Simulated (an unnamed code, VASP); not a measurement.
# SiO2 (SiO2 (001) slab) in two plane-wave programs

Wanted: the spread between two codes on one cell, functional and k mesh. The cell is taken from a series of runs on this material, whose earlier steps may have relaxed or scaled it; both programs get it as it stands.

Calculated with the unnamed code; plane waves, with VASP 6.6.1 beside it; single point at PBEsol.

## Step 1: The structure

The cell holds 72 atoms: 24 Si and 48 O. Cell: a = 9.833 Å, b = 9.833 Å, c = 23.000 Å, α = 90.0°, β = 90.0°, γ = 60.0°. Vacuum lies along c.

## Step 2: VASP: single point, PBEsol

With cell and atoms fixed, the geometry can't cause a difference; cores, projectors, grids and the points listed under the comparison can.

Lines of VASP's logs that name or quote its potential files are left out.

File INCAR:

```
SYSTEM = SiO2
PREC = Accurate
ENCUT = 520
EDIFF = 1E-05
NELM = 100
ISMEAR = -1
SIGMA = 0.01
LREAL = Auto
ALGO = Fast
GGA = PS
NBANDS = 248
LORBIT = 11
LWAVE = .FALSE.
LCHARG = .FALSE.
NCORE = 8
ISIF = 0
```

File POSCAR:

```
SiO2
1.0
    9.8331160000      0.0000000000      0.0000000000
    4.9165580000      8.5157280000      0.0000000000
    0.0000000000      0.0000000000     23.0000000000
Si O
24 48
Direct
    0.1689736176      0.2877709394      0.3185430653
    0.0206944824      0.2296826740      0.4610985944
    0.2820665534      0.9904000513      0.3815512217
    0.2509545719      0.2690670735      0.5392657760
    0.9569524312      0.2111277218      0.6816418706
    0.2727299822      0.0085586060      0.6187981351
    0.1690079894      0.7877174265      0.3186309560
    0.0205862299      0.7297224535      0.4610812097
    0.2819497260      0.4903122541      0.3815860111
    0.2508510696      0.7692682020      0.5391975288
    0.9577043554      0.7110399018      0.6817236237
    0.2733027662      0.5084027137      0.6187040265
    0.6691204113      0.2879498668      0.3186150334
    0.5206322625      0.2294520446      0.4611065331
    0.7821741401      0.9904321676      0.3815370416
    0.7508808226      0.2691712017      0.5391793627
    0.4578221978      0.2113905782      0.6818861492
    0.7731894341      0.0084945399      0.6187638928
    0.6696011281      0.7876104653      0.3184506123
    0.5206204082      0.7298865738      0.4610801551
    0.7821495793      0.4905335169      0.3816139655
    0.7507990403      0.7693539373      0.5392022027
    0.4572285022      0.7110503265      0.6817219468
    0.7728381153      0.5085527496      0.6186580744
    0.2998713269      0.1312179744      0.3523491054
    0.1585211648      0.0641255083      0.4358253438
    0.0320522164      0.3055160122      0.2821480922
    0.4512667594      0.3590910310      0.4085746609
    0.3829082281      0.2042331849      0.4882392973
    0.2073353732      0.4229286703      0.3353646047
    0.3109595002      0.1397801202      0.5919101825
    0.1306973562      0.0760488383      0.6650139282
    0.0880191886      0.2941641954      0.5121657248
    0.4320944219      0.3676873591      0.6478492792
    0.3386633840      0.1939786327      0.7184147090
    0.2234930162      0.4346117198      0.5644414317
    0.2998475732      0.6311578238      0.3524482329
    0.1583223731      0.5640922767      0.4358359407
    0.0320370601      0.8055473587      0.2822445183
    0.4515439413      0.8592612512      0.4084534045
    0.3826150053      0.7049582722      0.4881149156
    0.2075790439      0.9227907599      0.3353672455
    0.3114353119      0.6396684102      0.5917513271
    0.1311754248      0.5758532981      0.6648658415
    0.0879605264      0.7941254701      0.5121587072
    0.4313737211      0.8677636145      0.6479883971
    0.3382141601      0.6930196014      0.7181117162
    0.2229188274      0.9348635526      0.5645096108
    0.7999471799      0.1313962109      0.3524445479
    0.6585183182      0.0640000051      0.4357901863
    0.5320890157      0.3057758433      0.2822705670
    0.9515595197      0.3592536715      0.4085389081
    0.8827380867      0.2046859281      0.4881299239
    0.7074566011      0.4231175179      0.3354408990
    0.8114311324      0.1396771256      0.5917830585
    0.6311092193      0.0759398913      0.6649421761
    0.5880265215      0.2939600045      0.5121417627
    0.9314473186      0.3676076014      0.6478262768
    0.8376494673      0.1934067318      0.7179683280
    0.7229566286      0.4348537032      0.5643889363
    0.8001847571      0.6312636902      0.3524579658
    0.6585693192      0.5643046527      0.4358780516
    0.5329453172      0.8051072336      0.2819536238
    0.9516074934      0.8592924036      0.4085089304
    0.8825370382      0.7048789786      0.4881088807
    0.7077120367      0.9229254532      0.3353069887
    0.8111742235      0.6396638067      0.5917205778
    0.6307968814      0.5760930292      0.6648562016
    0.5877797782      0.7945281749      0.5121559138
    0.9319361863      0.8676121195      0.6478875498
    0.8385411943      0.6932420645      0.7181047540
    0.7232895665      0.9348030775      0.5644931802
```

File KPOINTS:

```
Automatic mesh
0
Gamma
1 1 1
0 0 0
```

PAW data sets: Si and O (PBE family, release 64).

Started as:

```bash
$ mpirun -np 8 vasp_gam
```

Numbers of over 12 decimals in the logs are rounded to 6 here.

Log:

```text
[banner, memory and clock lines left out]
running    8 mpi-ranks, on    1 nodes
[...]
|                                                                             |
|           W    W    AA    RRRRR   N    N  II  N    N   GGGG   !!!           |
|           W    W   A  A   R    R  NN   N  II  NN   N  G    G  !!!           |
|           W    W  A    A  R    R  N N  N  II  N N  N  G       !!!           |
|           W WW W  AAAAAA  RRRRR   N  N N  II  N  N N  G  GGG   !            |
|           WW  WW  A    A  R   R   N   NN  II  N   NN  G    G                |
|           W    W  A    A  R    R  N    N  II  N    N   GGGG   !!!           |
|                                                                             |
|     For optimal performance we recommend to set                             |
|       NCORE = 2 up to number-of-cores-per-socket                            |
|     NCORE specifies how many cores store one orbital (NPAR=cpu/NCORE).      |
|     This setting can greatly improve the performance of VASP for DFT.       |
[...]
|                                                                             |
|     You enforced a specific xc type in the INCAR file but a different       |
|     [... a line on the potential file left out ...]
|     I HOPE YOU KNOW WHAT YOU ARE DOING!                                     |
|                                                                             |

 LDA part: xc-table for (Slater+PW92), standard interpolation
 POSCAR, INCAR and KPOINTS ok, starting setup
[...]
entering main loop
       N       E                     dE             d eps       ncg     rms          rms(c)
DAV:   1     0.425244755635E+04    0.42524E+04   -0.19696E+05   520   0.139E+03
DAV:   2    -0.282305774025E+02   -0.42807E+04   -0.41258E+04   656   0.346E+02
DAV:   3    -0.624594868117E+03   -0.59636E+03   -0.59220E+03   600   0.139E+02
DAV:   4    -0.641966424035E+03   -0.17372E+02   -0.17288E+02   592   0.265E+01
[...]
RMM:  19    -0.566448437324E+03   -0.97506E-04   -0.78605E-06   419   0.436E-03    0.503E-03
RMM:  20    -0.566448520842E+03   -0.83518E-04   -0.90430E-06   418   0.507E-03    0.478E-03
RMM:  21    -0.566448523977E+03   -0.31342E-05   -0.18976E-06   358   0.237E-03
   1 F= -.56644852E+03 E0= -.56644852E+03  d E =-.197120E-11
```

Parts of OUTCAR (step 2):

```text
 POSITION                                       TOTAL-FORCE (eV/Angst)
 -----------------------------------------------------------------------------------
      3.07638      2.45058      7.32649         0.150582      0.005114      0.051884
      1.33274      1.95592     10.60527        -0.005851     -0.008263     -0.005674
      7.64295      8.43398      8.77568         0.021721     -0.022709     -0.021485
      3.79055      2.29130     12.40311        -0.005218      0.007235      0.004316
     10.44785      1.79791     15.67776         0.151725     -0.002339     -0.053799
      2.72386      0.07288     14.23236         0.024266      0.025556      0.016980
      5.53473      6.70799      7.32851         0.151495      0.005141      0.051851
      3.79015      6.21412     10.60487        -0.006176     -0.008213     -0.006051
      5.18309      4.17537      8.77648         0.023998     -0.022775     -0.021772
      6.24880      6.55088     12.40154        -0.006039      0.008235      0.003006
     12.91309      6.05502     15.67964         0.150408     -0.002741     -0.052912
      5.18701      4.32942     14.23019         0.022694      0.024915      0.017811
      7.99526      2.45210      7.32815         0.149109      0.004050      0.052309
      6.24755      1.95395     10.60545        -0.005013     -0.008253     -0.005385
[...]
-----------------------------------------------------------------------------------
    total drift:                                0.023377     -0.002005      0.010219

  FREE ENERGIE OF THE ION-ELECTRON SYSTEM (eV)
  ---------------------------------------------------
  free  energy   TOTEN  =      -566.4485239767 eV

  energy  without entropy=     -566.4485239767  energy(sigma->0) =     -566.44852398

[... 3 further parts left out ...]
[key lines of the parts left out:]
E-fermi :  -3.0593
```

The PAW data sets were made with PBE, which is usual practice but a small mismatch for other functionals.

(Continued in part 2 of 2.)

[Lines on the potential files, build, host, timing and source positions are cut from VASP's logs without a mark.]

[Logs are printed without paths, hosts, clocks, repeated set-up lines and the standing remarks that a program may print on its own settings, such as how far it seeks lower states.]

[Hosts, paths, dates, database ids (printed as entryN), source tags and the programs' standing remarks are cut or masked in the printed files.]
